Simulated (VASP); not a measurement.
# NaScSe2 (R-3m) in VASP: notebook

NaScSe2 is run at these levels: PBE; tasks: single point.

Everything below comes from runs of VASP 6.6.1. Logs are shortened: lines on timing, memory, paths and dates and some standing lists are left out, and cuts for length are marked.

## Step 1: The cell of the first run

It takes space group R-3m (No. 166, trigonal). The conventional cell has a = 3.919 Å, b = 3.919 Å, c = 20.708 Å, α = 90.00°, β = 90.00°, γ = 120.00°. Na (site symmetry -3m) has 6 Se at 2.98 Å and 6 Na at 3.92 Å and 6 Sc at 4.13 Å within 4.2 Å. Sc (site symmetry -3m) has 6 Se at 2.72 Å within 3.6 Å. Se (site symmetry 3m) has 3 Sc at 2.72 Å and 3 Na at 2.98 Å within 3.6 Å.

## Step 2: Single point, PBE

File INCAR:

```
SYSTEM = NaScSe2
PREC     = Accurate       ! precision mode
ENCUT    = 520            ! plane-wave cutoff, eV
EDIFF    = 1E-6           ! SCF threshold, eV
ISMEAR   = 0              ! smearing method
SIGMA    = 0.05           ! smearing width, eV
LREAL    = .False.        ! projectors in reciprocal space
LASPH    = .True.         ! aspherical terms in the spheres
NELM     = 100            ! most SCF steps
ALGO     = Fast           ! electronic algorithm
ISIF     = 2              ! what is computed and relaxed
LWAVE    = .False.        ! write WAVECAR
LCHARG   = .False.        ! write CHGCAR
GGA      = PE             ! functional
NBANDS   = 23             ! bands
```

File KPOINTS:

```
regular mesh
0
Gamma
  9 9 9
  0 0 0
```

File POSCAR:

```
NaScSe2
1.0
    1.9595499654      1.1313467000      6.9026700000
   -1.9595499654      1.1313467000      6.9026700000
    0.0000000000     -2.2626934000      6.9026700000
Na Sc Se
1 1 2
Direct
    0.0000000000      0.0000000000      0.0000000000
    0.5000000000      0.5000000000      0.5000000000
    0.2395800000      0.2395800000      0.2395800000
    0.7604200000      0.7604200000      0.7604200000
```

Potentials or basis: VASP PAW PBE potentials, release 64 (Na_pv, Sc_sv, Se).

Command:

```
$ cat potpaw_PBE.64/Na_pv/POTCAR potpaw_PBE.64/Sc_sv/POTCAR potpaw_PBE.64/Se/POTCAR > POTCAR
$ mpirun -np 1 vasp_std > vasp.out
```

OUTCAR:

```text
SYSTEM = NaScSe2
   PREC = Accurate
   ENCUT = 520
   EDIFF = 1E-6
   ISMEAR = 0
   LREAL = .False.
   LASPH = .True.
   NELM = 100
   ISIF = 2
   GGA = PE

 ion  position               nearest neighbor table
   1  0.000  0.000  0.000-
   2  0.500  0.500  0.500-   3 2.72   4 2.72   3 2.72   3 2.72   4 2.72   4 2.72
   3  0.240  0.240  0.240-   2 2.72   2 2.72   2 2.72
   4  0.760  0.760  0.760-   2 2.72   2 2.72   2 2.72

  LATTYP: Found a trigonal (rhomboedric) cell.
 ALAT       =     7.2640646026
 COS(alpha) =     0.8544596941

  Lattice vectors:

 A1 = (   1.9595499654,   1.1313467000,   6.9026700000)
 A2 = (  -1.9595499654,   1.1313467000,   6.9026700000)
 A3 = (   0.0000000000,  -2.2626934000,   6.9026700000)

Analysis of symmetry for initial positions (statically):
=====================================================================
 Subroutine PRICEL returns:
 Original cell was already a primitive cell.

 Routine SETGRP: Setting up the symmetry group for a
 trigonal (rhombohedral) supercell.

 Subroutine GETGRP returns: Found 12 space group operations
 (whereof 12 operations were pure point group operations)
 out of a pool of 12 trial point group operations.

The static configuration has the point symmetry D_3d.

Analysis of symmetry for dynamics (positions and initial velocities):
=====================================================================
 Subroutine PRICEL returns:
 Original cell was already a primitive cell.

 Routine SETGRP: Setting up the symmetry group for a
 trigonal (rhombohedral) supercell.

 Subroutine GETGRP returns: Found 12 space group operations
 (whereof 12 operations were pure point group operations)
 out of a pool of 12 trial point group operations.

The dynamic configuration has the point symmetry D_3d.

 Subroutine INISYM returns: Found 12 space group operations
 (whereof 12 operations are pure point group operations),
 and found     1 'primitive' translations

----------------------------------------------------------------------------------------

                                     Primitive cell

  volume of cell :      91.8164

  direct lattice vectors                    reciprocal lattice vectors
     1.959549965  1.131346700  6.902670000     0.255160628  0.147317057  0.048290492
    -1.959549965  1.131346700  6.902670000    -0.255160628  0.147317057  0.048290492
[... 89 lines left out ...]
   EDIFF  = 0.1E-05   stopping-criterion for ELM
   LREAL  =      F    real-space projection
   EDIFFG = 0.1E-04   stopping-criterion for IOM
   NSW    =      0    number of steps for IOM
   IBRION =     -1    ionic relax: 0-MD 1-quasi-New 2-CG
   NFREE  =      0    steps in history (QN), initial steepest desc. (CG)
   ISIF   =      2    stress and relaxation
   ISYM   =      2    0-nonsym 1-usesym 2-fastsym
   POTIM  = 0.5000    time-step for ionic-motion
   TEBEG  =    0.0;   TEEND  =   0.0 temperature during run
   PSTRESS=    0.0 pullay stress
   NELECT =      30.0000    total number of electrons
   NUPDOWN=      -1.0000    fix difference up-down
   EMIN   =  10.00;   EMAX   =-10.00  energy-range for DOS
   EFERMI =   0.00;   METHOD = LEGACY
   ISMEAR =     0;   SIGMA  =   0.05  broadening in eV -4-tet -1-fermi 0-gaus
   EFERMI_NEDOS =   21; number of points for ismear=-14 and -15
   IALGO  =     68    algorithm
   IMIX   =      4    mixing-type and parameters
     AMIX     =   0.40;   BMIX     =  1.00
     AMIX_MAG =   1.60;   BMIX_MAG =  1.00
  volume/ion in A,a.u.               =      22.95       154.90
  Fermi-wavevector in a.u.,A,eV,Ry     =   1.127565  2.130790 17.298501  1.271404
  Thomas-Fermi vector in A             =   2.264252
   LORBIT       =      0    0 simple, 1 ext, 2 COOP (PROOUT), +10 PAW based schemes
   GGA     = PE    functional components
   LHFCALC =     F    Hartree Fock is set to
   AEXX    =    0.0000 exact exchange contribution
   IVDW    =     0    specifies the selected vdW correction
   LEPSILON=     F    determine dielectric tensor
   LRPA    =     F    only Hartree local field effects (RPA)
 non-spin polarized calculation
 RMM-DIIS sequential band-by-band and
 Gauss-broadening in eV      SIGMA  =   0.05
  energy-cutoff  :      520.00
  volume of cell :       91.82
 maximum number of plane-waves:      2501
 NGX is ok and might be reduce to    54
   NGX = 27   NGY = 27   NGZ = 27

 number of electron      30.0000000 magnetization

 Free energy of the ion-electron system (eV)
  ---------------------------------------------------
  ext. energy  EPLUGINS =         0.00000000
  ---------------------------------------------------
  free energy    TOTEN  =       -20.90572412 eV

  energy without entropy =      -20.90572412  energy(sigma->0) =      -20.90572412

 E-fermi :   2.9642     XC(G=0):  -9.2050

 val. band max:        2.6848044762   @ k =   0.0000   0.0000   0.0000
 cond. band min:       3.9615603702   @ k =  -0.4444  -0.4444   0.1111
 fundamental gap:      1.2767558940
 Fermi energy:         2.9642350433

 k-point     1 :       0.0000    0.0000    0.0000
  band No.  band energies     occupation
      1     -46.8598      2.00000
      2     -25.4808      2.00000
      3     -25.4394      2.00000
      4     -25.4394      2.00000
      5     -20.5370      2.00000
      6     -20.5370      2.00000
[... 613 lines left out ...]
     22       7.3485      0.00000
     23       9.6981      0.00000

 [... further k-points ...]

------------------------ aborting loop because EDIFF is reached ----------------------------------------

  FORCE on cell =-STRESS in cart. coord.  units (eV):
  Direction    XX          YY          ZZ          XY          YZ          ZX
  --------------------------------------------------------------------------------------
  -------------------------------------------------------------------------------------
  Total        0.6504709      0.6504709      0.6790891      0.0000000      0.0000000      0.0000000
  in kB       11.3505804     11.3505804     11.8499608      0.0000000      0.0000000      0.0000000
  external PRESSURE =      11.5170406 kB  Pullay stress =       0.0000000 kB

 VOLUME and BASIS-vectors are now :
 -----------------------------------------------------------------------------
  energy-cutoff  :      520.00
  volume of cell :       91.82
      direct lattice vectors                 reciprocal lattice vectors
     1.959549965  1.131346700  6.902670000     0.255160628  0.147317057  0.048290492
    -1.959549965  1.131346700  6.902670000    -0.255160628  0.147317057  0.048290492
     0.000000000 -2.262693400  6.902670000     0.000000000 -0.294634115  0.048290492

 POSITION                                       TOTAL-FORCE (eV/Angst)
 -----------------------------------------------------------------------------------
      0.00000      0.00000      0.00000        -0.000000      0.000000      0.000000
      0.00000      0.00000     10.35400         0.000000      0.000000      0.000000
      0.00000      0.00000      4.96123        -0.000000      0.000000      0.082737
      0.00000      0.00000     15.74678        -0.000000     -0.000000     -0.082737
 -----------------------------------------------------------------------------------
    total drift:                                0.000000     -0.000000     -0.000000

  FREE ENERGIE OF THE ION-ELECTRON SYSTEM (eV)
  ---------------------------------------------------
  free  energy   TOTEN  =       -20.9057241156 eV

  energy  without entropy=      -20.9057241156  energy(sigma->0) =      -20.90572412
```

stdout:

```text
POSCAR found type information on POSCAR NaScSe
 POSCAR found :  3 types and       4 ions
 scaLAPACK will be used
 LDA part: xc-table for (Slater+PW92), standard interpolation
 POSCAR, INCAR and KPOINTS ok, starting setup
 FFT: planning ... GRIDC
 FFT: planning ... GRID_SOFT
 FFT: planning ... GRID
 WAVECAR not read
 entering main loop
```

Run time: 11 min. Hardware: 1 thread of Intel Xeon Platinum 8488C (Sapphire Rapids), shared host; peak memory 0.52 GiB.

Results:

```
Free energy            : -20.9057 eV
Pressure               : 1.2 GPa
Largest force          : 0.083 eV/Å
Band gap on the k mesh : 1.28 eV (least direct gap 1.92 eV)
```

Forces in eV/Å, atoms in the order of the input:
```
Na   0.000  0.000  0.000
Sc   0.000  0.000  0.000
Se   0.000  0.000  0.083
Se   0.000  0.000 -0.083
```

A k mesh can miss the band edges. PBE gaps usually lie below the measured ones, often by a third to a half.

## Step 3: Single point, PBE

File INCAR:

```
SYSTEM = NaScSe2
  ALGO = Fast
  EDIFF = 1E-6
  ENCUT = 520
  GGA = PE
  ISIF = 2
  ISMEAR = 0
  LASPH = .True.
  LCHARG = .False.
  LREAL = .False.
  LWAVE = .False.
  NBANDS = 23
  NELM = 100
  PREC = Accurate
  SIGMA = 0.05
```

File KPOINTS:

```
k-points
0
Gamma
  9 9 9
  0 0 0
```

POSCAR is that of step 2.

Potentials or basis: VASP PAW PBE potentials, release 64 (Na_pv, Sc_sv, Se).

Command:

```
$ cat potpaw_PBE.64/Na_pv/POTCAR potpaw_PBE.64/Sc_sv/POTCAR potpaw_PBE.64/Se/POTCAR > POTCAR
$ mpirun -np 1 vasp_std > vasp.out
```

Wall time 10 min (1 thread of Intel Xeon Platinum 8488C (Sapphire Rapids), shared host); peak memory 0.52 GiB.

It converged, with:

```
Free energy            : -20.9057 eV
Pressure               : 1.2 GPa
Largest force          : 0.083 eV/Å
Band gap on the k mesh : 1.28 eV (least direct gap 1.92 eV)
```

Forces in eV/Å, atoms in the order of the input:
```
Na   0.000  0.000  0.000
Sc   0.000  0.000  0.000
Se   0.000  0.000  0.083
Se   0.000  0.000 -0.083
```

Levels at points of the mesh, in eV from the valence-band top:
| k point | band 12 | band 13 | band 14 | band 15 | band 16 | band 17 | band 18 | band 19 |
| --- | --- | --- | --- | --- | --- | --- | --- | --- |
| (0.00, 0.00, 0.00) | -1.75 | -0.44 | 0.00 | 0.00 | 1.92 | 1.92 | 2.14 | 3.44 |
